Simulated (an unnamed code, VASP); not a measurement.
## Cross-check of CuRhO2 between VASP and the unnamed code

Wanted: the spread between two codes on one cell, functional and k mesh. The cell is taken from a series of runs on this material, whose earlier steps may have relaxed, scaled, displaced or heated it; both programs get it as it stands.

Main program and level: unnamed code; plane waves, with VASP 6.6.1 beside it; single point at PBEsol.

## 1. The starting structure

It takes space group R-3m (No. 166, trigonal). Conventional cell: a = 3.075 Å, b = 3.075 Å, c = 17.165 Å, α = 90.00°, β = 90.00°, γ = 120.00°. Nearest to Rh lie 6 O at 2.02 Å. Nearest to Cu lie 2 O at 1.91 Å. Nearest to O lie 1 Cu at 1.91 Å and 3 Rh at 2.02 Å. Farther neighbours and most contacts between anions are not listed.

## 2. The unnamed code: single point, PBEsol

The unnamed code runs on its default PAW (the set named soft_2) files.

With cell and atoms fixed, the geometry can't cause a difference; cores, projectors, grids and the points listed under the comparison can.

File input.yaml:

```yaml
crystal:
  lattice:
    - [1.5375, 0.8876760389, 5.7216666667]
    - [-1.5375, 0.8876760389, 5.7216666667]
    - [0.0, -1.7753520778, 5.7216666667]
  atoms:
    - { symbol: Rh, position: [0.5, 0.5, 0.5] }
    - { symbol: Cu, position: [0.0, 0.0, 0.0] }
    - { symbol: O, position: [0.889, 0.889, 0.889] }
    - { symbol: O, position: [0.111, 0.111, 0.111] }
hamiltonian:
  xc: pbesol
  pseudopotentials: { kind: paw }
kpoints:
  mp_grid: { grid: [15, 15, 15] }
scf:
  occupations: { method: gaussian, width: 0.05 }
  n_extra_bands: 5
output:
  forces: true
  stress: true
  eigenvalues: true
```

Launch:

```
$ dft run input.yaml --threads 4 --pin off --max-ram 9216MiB --backend cpu --events-out ev --progress --plain --runs-dir out
```

Numbers of over 12 decimals in the logs are rounded to 6 here.

Output:

```text
basis.fft_grid_basis auto: the FFT boxes are laid along the combinations [[1, 0, -1], [0, 1, -1], [0, 0, 1]] of the cell's own vectors, 3.075, 3.075 and 5.991 Å long. The dense box has 24×24×45 points. Along the cell's own vectors, as sized, it would have 45×45×45, 3.52 times as many. Of the 12 symmetry operations that the crystal satisfies within crystal.symmetry.tolerance (time reversal apart; of a slab, those that [...]
scf.n_extra_bands = 5 over 24 filled bands (N_el = 48.0): the run solves 29 bands
Engine: dft, aarch64-unknown-linux-gnu
Pseudopotentials: kind: paw
Pseudopotential: Rh, paw, valence charge 17, recommended cutoff 420 eV (normal), Rh.paw
Pseudopotential: Cu, paw, valence charge 19, recommended cutoff 420 eV (normal), Cu.paw
Pseudopotential: O, paw, valence charge 6, recommended cutoff 420 eV (normal), O.paw
Functional definition: PBEsol
  exchange = pbesol_x
  correlation = pbesol_c
Crystal: 4 atoms, lattice volume = 46.854 Å³
Basis set: ecut = 420 eV, 919 PW (Γ), FFT grids on a1−a3, a2−a3, a3, exchange–correlation on 48×48×90 points (8 copies of the dense FFT grid, shifted against one another)
Bands: 29, of which v1, the nominal top of the filled ones, is band 24 counted from 1 (23 counted from 0)
Symmetry: 12 space group operations
Space group: R-3m (ITA 166), of the structure as read, at distance tolerance 3.6e-5 Å
k-points: 344 of 3375
Non-local potential: Rh, projectors of the file, l = 0: 3, l = 1: 2, l = 2: 2, l = 3: 1
Non-local potential: Cu, projectors of the file, l = 0: 3, l = 1: 2, l = 2: 3, l = 3: 1
Non-local potential: O, projectors of the file, l = 0: 2, l = 1: 2, l = 2: 1
PAW form: soft (Blöchl's): semilocal exchange-correlation on the pseudo side does not see the compensation charge
PAW frozen core: Rh, regenerated for the run's functional, and the local potential with it (the file was generated under x = pbe(κ = 0.804, μ = 0.219515), c = pbe(β = 0.066725))
PAW frozen core: Cu, regenerated for the run's functional, and the local potential with it (the file was generated under x = pbe(κ = 0.804, μ = 0.219515), c = pbe(β = 0.066725))
PAW frozen core: O, regenerated for the run's functional, and the local potential with it (the file was generated under x = pbe(κ = 0.804, μ = 0.219515), c = pbe(β = 0.066725))
PAW one-centre angular grid: Rh, 590 points (default); XC on 64 Gauss nodes
PAW one-centre angular grid: Cu, 590 points (default); XC on 64 Gauss nodes
PAW one-centre angular grid: O, 110 points (default); XC on 64 Gauss nodes
Initial density: superposition of atomic densities (neutral atoms: chi_scale 0, normalization atom), corrected by the library's trained network
Initial wavefunctions: pseudopotential atomic-orbital guess
Functional: x = pbesol(κ = 0.804, μ = 0.123457), c = pbesol(β = 0.046)
SCF iter   1: F=—  HF=-14046.620942 eV  |F-HF|=—  |Δ(HF+E_count)|=         —  Δρ=1.78e-2  dr2=1.05e-1  ethr=1.77e-3  ⟨swp⟩=6.0  Hψ=40155  notcnv=0
preconditioner: auto → none  [insulator: Δε(μ)=0.611 eV  Ē_g=9.963 eV  σ=0.050 eV  W_gap=1.00  n_scr=16 (ndim 8)  ℏωp=30.7 eV  f_vac=0.033  D(μ)=0.00/eV (n_scr^D=0)  ε∞_Penn≈10.5]
SCF iter   2: F=—  HF=-14046.605052 eV  |F-HF|=—  |Δ(HF+E_count)|=   1.59e-2  Δρ=1.10e-2  dr2=4.59e-2  ethr=2.18e-4  ⟨swp⟩=2.0  Hψ=19615  notcnv=0  defer=344
SCF iter   3: F=—  HF=-14046.594012 eV  |F-HF|=—  |Δ(HF+E_count)|=   1.10e-2  Δρ=3.98e-3  dr2=6.57e-3  ethr=9.55e-5  ⟨swp⟩=2.0  Hψ=16204  notcnv=0  defer=344
SCF iter   4: F=—  HF=-14046.593176 eV  |F-HF|=—  |Δ(HF+E_count)|=   8.36e-4  Δρ=1.79e-3  dr2=8.53e-4  ethr=1.37e-5  ⟨swp⟩=2.0  Hψ=12384  notcnv=0  defer=344
SCF iter   5: F=—  HF=-14046.593097 eV  |F-HF|=—  |Δ(HF+E_count)|=   7.91e-5  Δρ=9.88e-4  dr2=2.25e-4  ethr=1.78e-6  ⟨swp⟩=2.3  Hψ=16083  notcnv=0  defer=344
SCF iter   6: F=—  HF=-14046.593077 eV  |F-HF|=—  |Δ(HF+E_count)|=   2.05e-5  Δρ=4.05e-4  dr2=1.80e-5  ethr=4.69e-7  ⟨swp⟩=2.0  Hψ=13086  notcnv=0  defer=344
SCF iter   7: F=—  HF=-14046.593093 eV  |F-HF|=—  |Δ(HF+E_count)|=   1.60e-5  Δρ=8.11e-5  dr2=1.17e-6  ethr=3.75e-8  ⟨swp⟩=2.4  Hψ=15432  notcnv=0  defer=344
SCF iter   8: F=-14046.593093 eV  HF=-14046.593093 eV  |F-HF|=1.13e-8  |Δ(HF+E_count)|=   3.03e-7  Δρ=1.33e-5  dr2=3.50e-8  ethr=2.08e-10  ⟨swp⟩=7.0  Hψ=43331  notcnv=0
SCF 1 converged in 8 iterations: F = -14046.593093 eV  dr2 = 3.50e-8
  greatest PAW one-centre occupation: 1.000 electrons in one spin orbital (limit 2), on the Cu atom at site 1 (counted from 0), in its partial waves of l = 0
SCF converged after 8 iterations
Free energy (F): -14046.593093 eV
Harris-Foulkes:  -14046.593093 eV  (|F-HF|=1.13e-8)
Internal energy: -14046.593093 eV  (E = F + TS)
E sigma→0 (E₀):  -14046.593093 eV
Fermi energy:    12.737769 eV
--- Per-component energies (eV) ---
  E_band       = -650.604672
  E_kinetic    = 1219.912747
  E_local      = -7495.003541  (includes V_loc(G=0)·N_el)
  E_nonlocal   = 851.959269
  E_hartree    = 3073.723457
  E_xc         = -451.181678
  E_vxc        = -574.902199  (∫ρ·V_xc dr)
  E_paw        = -5459.204161  (= ΣΔE_a)
  E_vpaw       = -800.035804  (= ΣTr[D̂ρ^β])
  E_aug_tail   = 0.006286  (compensation charges beyond the density's cutoff)
  E_ewald      = -5787.358450
  E_core_change = 0.552978  (= ΣΔE_core)
  E_smearing   = -0.000000  (= −TS)
  E_closure    = 0.000000  (closes the sum)
  Σ components = -14046.593093   (vs F -14046.593093, Δ=0.00e0)
--- Forces (eV/Å), atoms counted from 1 ---
  atom   1  Rh    -0.00000000    -0.00000000     0.00000000
  atom   2  Cu    -0.00000000     0.00000000    -0.00000000
  atom   3  O      0.00000000    -0.00000000     1.31096747
  atom   4  O     -0.00000000     0.00000000    -1.31096747
  max |Σ_I F_I| component: 2.10e-30 eV/Å
--- Stress (GPa, compression-positive) ---
        1.785392       0.000000      -0.000000
       -0.000000       1.785392       0.000000
       -0.000000      -0.000000      -8.155113
  P = ⅓ Tr σ = -1.5281 GPa (-15.281 kbar)
--- Band table (eV; the first three rows and the last of 344) ---
  k-point 0: bands = [... 20 lower, 10.5195, 10.8002, 10.8002, 11.7733, 14.1403, 15.5948, 15.5948, 18.7870, ... 1 higher]
  k-point 1: bands = [... 20 lower, 10.5286, 10.8759, 10.9343, 11.7846, 14.1976, 15.4284, 15.5512, 18.9880, ... 1 higher]
  k-point 2: bands = [... 20 lower, 10.5556, 11.0520, 11.2562, 11.8200, 14.3180, 15.0710, 15.4367, 19.4681, ... 1 higher]
  k-point 343: bands = [... 20 lower, 10.6519, 11.1798, 11.2276, 12.4068, 14.7655, 15.3478, 15.5058, 17.4140, ... 1 higher]
```

The job ended after 7 s (4 threads of Arm Neoverse V2, shared host; peak memory 0.62 GiB).

The run ends at a pressure of -1.53 GPa, with forces up to 1.3 eV/Å.

## 3. VASP: single point, PBEsol

The same cell, functional, mesh and smearing now go to VASP, with its own data sets and cutoff.

Lines of VASP's logs that name or quote its potential files are left out.

File INCAR:

```
SYSTEM = CuRhO2
PREC = Accurate
ENCUT = 520
EDIFF = 1E-06
NELM = 100
ISMEAR = 0
SIGMA = 0.05
LREAL = .FALSE.
ALGO = Normal
GGA = PS
NBANDS = 25
LASPH = .TRUE.
LORBIT = 11
LWAVE = .FALSE.
LCHARG = .FALSE.
KPAR = 2
ISIF = 2
```

File POSCAR:

```
CuRhO2
1.0
    1.5375000000      0.8876760389      5.7216666667
   -1.5375000000      0.8876760389      5.7216666667
    0.0000000000     -1.7753520778      5.7216666667
Rh Cu O
1 1 2
Direct
    0.5000000000      0.5000000000      0.5000000000
    0.0000000000      0.0000000000      0.0000000000
    0.8890000000      0.8890000000      0.8890000000
    0.1110000000      0.1110000000      0.1110000000
```

File KPOINTS:

```
Automatic mesh
0
Gamma
15 15 15
0 0 0
```

The projector-augmented-wave data sets are Rh_pv, Cu and O (PBE family, release 64).

Launch:

```
$ mpirun -np 2 vasp_std
```

Output:

```text
[banner, memory and clock lines left out]
running    2 mpi-ranks, on    1 nodes
 distrk:  each k-point on    1 cores,    2 groups
 distr:  one band on    1 cores,    1 groups

 POSCAR found type information on POSCAR RhCuO
 POSCAR found :  3 types and       4 ions
|                                                                             |
|               ----> ADVICE to this user running VASP <----                  |
|                                                                             |
|     You enforced a specific xc type in the INCAR file but a different       |
|     [... a line on the potential file left out ...]
|     I HOPE YOU KNOW WHAT YOU ARE DOING!                                     |
|                                                                             |

 LDA part: xc-table for (Slater+PW92), standard interpolation
 POSCAR, INCAR and KPOINTS ok, starting setup
 FFT: planning ... GRIDC
 FFT: planning ... GRID_SOFT
 FFT: planning ... GRID
 WAVECAR not read
 entering main loop
       N       E                     dE             d eps       ncg     rms          rms(c)
DAV:   1     0.390341650282E+03    0.39034E+03   -0.21638E+04 18321   0.204E+03
DAV:   2     0.320679909215E+01   -0.38713E+03   -0.37286E+03 18670   0.484E+02
DAV:   3    -0.284842129857E+02   -0.31691E+02   -0.30750E+02 20676   0.143E+02
DAV:   4    -0.294735072190E+02   -0.98929E+00   -0.98434E+00 20704   0.258E+01
DAV:   5    -0.295029967582E+02   -0.29490E-01   -0.29474E-01 22348   0.445E+00    0.282E+01
DAV:   6    -0.278803268754E+02    0.16227E+01   -0.40353E+01 23356   0.121E+02    0.137E+01
DAV:   7    -0.253723430292E+02    0.25080E+01   -0.10800E+01 21208   0.120E+02    0.972E+00
DAV:   8    -0.254796270529E+02   -0.10728E+00   -0.18712E+00 23752   0.193E+01    0.461E+00
DAV:   9    -0.254247652409E+02    0.54862E-01   -0.30371E-01 23635   0.991E+00    0.132E+00
DAV:  10    -0.254025687008E+02    0.22197E-01   -0.89015E-02 23366   0.779E+00    0.223E-01
DAV:  11    -0.254026414880E+02   -0.72787E-04   -0.10251E-02 25699   0.132E+00    0.159E-01
DAV:  12    -0.254023570517E+02    0.28444E-03   -0.81044E-04 24551   0.791E-01    0.447E-02
DAV:  13    -0.254023535548E+02    0.34969E-05   -0.14423E-04 27647   0.279E-01    0.211E-02
DAV:  14    -0.254023503644E+02    0.31904E-05   -0.23488E-05 20674   0.117E-01    0.459E-03
DAV:  15    -0.254023501460E+02    0.21837E-06   -0.16141E-06 12069   0.114E-02
   1 F= -.25402350E+02 E0= -.25402350E+02  d E =-.114145E-14
```

From OUTCAR (step 3):

```text
ion  position               nearest neighbor table
   1  0.500  0.500  0.500-   4 2.02   4 2.02   3 2.02   3 2.02   4 2.02   3 2.02
   2  0.000  0.000  0.000-   3 1.91   4 1.91
   3  0.889  0.889  0.889-   2 1.91   1 2.02   1 2.02   1 2.02
   4  0.111  0.111  0.111-   2 1.91   1 2.02   1 2.02   1 2.02

  LATTYP: Found a trigonal (rhomboedric) cell.
 ALAT       =     5.9907716068
 COS(alpha) =     0.8682669585

 Subroutine GETGRP returns: Found 12 space group operations
 (whereof 12 operations were pure point group operations)

The static configuration has the point symmetry D_3d.

 Found    344 irreducible k-points:

   k-points           NKPTS =    344   k-points in BZ     NKDIM =    344   number of bands    NBANDS=     25

   dimension x,y,z NGX =    48 NGY =   48 NGZ =   48
   dimension x,y,z NGXF=    96 NGYF=   96 NGZF=   96

   ENCUT  =  520.0 eV  38.22 Ry    6.18 a.u.  11.14 11.14 11.14*2*pi/ulx,y,z

   NELECT =      38.0000    total number of electrons

 k-points in reciprocal lattice and weights: Automatic mesh
   0.00000000  0.00000000  0.00000000       0.000
   0.06666667 -0.00000000  0.00000000       0.002
   0.13333333 -0.00000000  0.00000000       0.002
   0.20000000  0.00000000  0.00000000       0.002
   0.26666667 -0.00000000  0.00000000       0.002
   0.33333333 -0.00000000  0.00000000       0.002
   0.40000000 -0.00000000  0.00000000       0.002
   0.46666667 -0.00000000  0.00000000       0.002
   0.06666667  0.06666667  0.00000000       0.002
[...]
0.46666667  0.46666667  0.46666667       0.001
  -0.46666667  0.46666667  0.46666667       0.002

 average (electrostatic) potential at core
       1 -76.3626       2 -64.3471       3 -70.4028       4 -70.4028

 E-fermi :   6.2757

 k-point     1 :       0.0000    0.0000    0.0000
  band No.  band energies     occupation
    ...
     15       4.1130      2.00000
     16       4.1130      2.00000
     17       4.4042      2.00000
     18       4.4042      2.00000
     19       5.3923      2.00000
     20       7.7480      0.00000
     21       9.2025      0.00000
     22       9.2025      0.00000
     23      12.4100      0.00000
     24      14.2111      0.00000
    ...

 k-point     2 :       0.0667   -0.0000    0.0000
  band No.  band energies     occupation
    ...
     15       4.1118      2.00000
     16       4.1216      2.00000
     17       4.4838      2.00000
     18       4.5419      2.00000
     19       5.4038      2.00000
     20       7.8058      0.00000
     21       9.0361      0.00000
     22       9.1589      0.00000
     23      12.6107      0.00000
     24      14.3146      0.00000
    ...

 k-point     3 :       0.1333   -0.0000    0.0000
  band No.  band energies     occupation
    ...
     15       4.0918      2.00000
     16       4.1452      2.00000
     17       4.6635      2.00000
     18       4.8672      2.00000
     19       5.4397      2.00000
     20       7.9273      0.00000
     21       8.6776      0.00000
     22       9.0438      0.00000
     23      13.0912      0.00000
     24      14.6185      0.00000
    ...

  Total        0.5544008      0.5544008     -2.1735506      0.0000000      0.0000000      0.0000000
  in kB       18.9579326     18.9579326    -74.3253420      0.0000000      0.0000000      0.0000000
  external PRESSURE =     -12.1364923 kB  Pullay stress =       0.0000000 kB

  energy-cutoff  :      520.00
  volume of cell :       46.85
      direct lattice vectors                 reciprocal lattice vectors
     1.537500000  0.887676039  5.721666667     0.325203252  0.187756185  0.058258083
    -1.537500000  0.887676039  5.721666667    -0.325203252  0.187756185  0.058258083
     0.000000000 -1.775352078  5.721666667     0.000000000 -0.375512370  0.058258083

 POSITION                                       TOTAL-FORCE (eV/Angst)
 -----------------------------------------------------------------------------------
      0.00000      0.00000      8.58250         0.000000      0.000000      0.000000
      0.00000      0.00000      0.00000        -0.000000     -0.000000      0.000000
      0.00000      0.00000     15.25969        -0.000000      0.000000      1.260782
      0.00000      0.00000      1.90532        -0.000000     -0.000000     -1.260782
 -----------------------------------------------------------------------------------
    total drift:                               -0.000000      0.000000     -0.000000

  FREE ENERGIE OF THE ION-ELECTRON SYSTEM (eV)
  ---------------------------------------------------
  free  energy   TOTEN  =       -25.4023501460 eV

  energy  without entropy=      -25.4023501460  energy(sigma->0) =      -25.40235015

 total charge
# of ion       s       p       d       tot
------------------------------------------
    1        0.350   6.337   7.085  13.772
    2        0.412   0.266   9.199   9.877
    3        1.547   3.424   0.000   4.971
    4        1.547   3.424   0.000   4.971
--------------------------------------------------
tot          3.857  13.450  16.284  33.591

[... 3 further parts left out ...]
```

This run has no spin polarisation, so a moment on Rh and Cu, if there is one, isn't seen.

## 4. Side by side

Known differences besides the potentials themselves: the data sets hold 48 valence electrons in the unnamed code (default PAW (the set named soft_2) files) and 38 in VASP; the cutoff is 420 eV in the unnamed code and 520 eV in VASP; the unnamed code makes its cores anew for this functional, VASP keeps those of its PBE data sets. Total energies have different zeros and are not compared.

Both answers:

```
                                        quantity  unnamed  VASP  difference
                                  pressure (GPa)   -1.53  -1.21       -0.31
pressure without the unnamed code's Pulay correction (GPa)   -2.17  -1.21       -0.96
                          gap on the k mesh (eV)   0.654  0.648      +0.006
```

Forces (eV/Å; atoms numbered as in POSCAR):

| atom | unnamed code x, y, z | VASP x, y, z |
| --- | --- | --- |
| Rh1 | 0.000, 0.000, 0.000 | 0.000, 0.000, 0.000 |
| Cu2 | 0.000, 0.000, 0.000 | 0.000, 0.000, 0.000 |
| O3 | 0.000, 0.000, 1.311 | 0.000, 0.000, 1.261 |
| O4 | 0.000, 0.000, -1.311 | 0.000, 0.000, -1.261 |

The forces differ by 20 meV/Å r.m.s., which is 4.0 % of the r.m.s. force of 0.51 eV/Å (both taken over all components). A gap on the mesh is an upper bound, since the band edges may lie between its points. The unnamed code's pressure holds a Pulay correction of 0.64 GPa; VASP's holds none.

## 5. Other set-ups

Further runs change the set-up of one program: the unnamed code's method, potentials or start, or VASP's data sets, cutoff or form of LDA. The table gives the unnamed code less VASP for each quantity, since a change that brings one quantity closer may part another.

| run | r.m.s. force difference (meV/Å) | pressure (GPa) | gap on the k mesh (eV) | pressure without the unnamed code's Pulay correction (GPa) |
| --- | --- | --- | --- | --- |
| as above | 20 | -0.31 | 0.0058 | -0.96 |
| VASP with the data sets Rh_sv_GW, Cu_sv_GW and O_GW and a cutoff of 750 eV | 2.2 | 1.1 | 0.0022 | 0.44 |
| VASP with the data sets Rh_pv, Cu and O_h and a cutoff of 1230 eV | 24 | -0.19 | 0.0058 | -0.83 |

## 6. Outcome

| Item | Value |
| --- | --- |
| r.m.s. force difference (single point, PBEsol) | 4.0 % of the r.m.s. force |

The r.m.s. force difference is 4.0 % of the r.m.s. force (single point, PBEsol), beyond the 3 % picked in this series as the mark of a large difference. Single point, PBEsol, VASP with the data sets Rh_sv_GW, Cu_sv_GW and O_GW and a cutoff of 750 eV: r.m.s. force difference goes from 20 to 2.2 meV/Å; the difference in pressure goes from -0.31 to 1.1 GPa; the difference in gap on the k mesh goes from 0.0058 to 0.0022 eV; the difference in pressure without the unnamed code's Pulay correction goes from -0.96 to 0.44 GPa. Single point, PBEsol, VASP with the data sets Rh_pv, Cu and O_h and a cutoff of 1230 eV: the difference in pressure goes from -0.31 to -0.19 GPa. How closely two codes agree says nothing of how well the functional describes the real material.

[Lines on the potential files, build, host, timing and source positions are cut from VASP's logs without a mark.]

[Logs are printed without paths, hosts, clocks, repeated set-up lines and the standing remarks that a program may print on its own settings, such as how far it seeks lower states.]

[Hosts, paths, dates, database ids (printed as entryN), source tags and the programs' standing remarks are cut or masked in the printed files.]
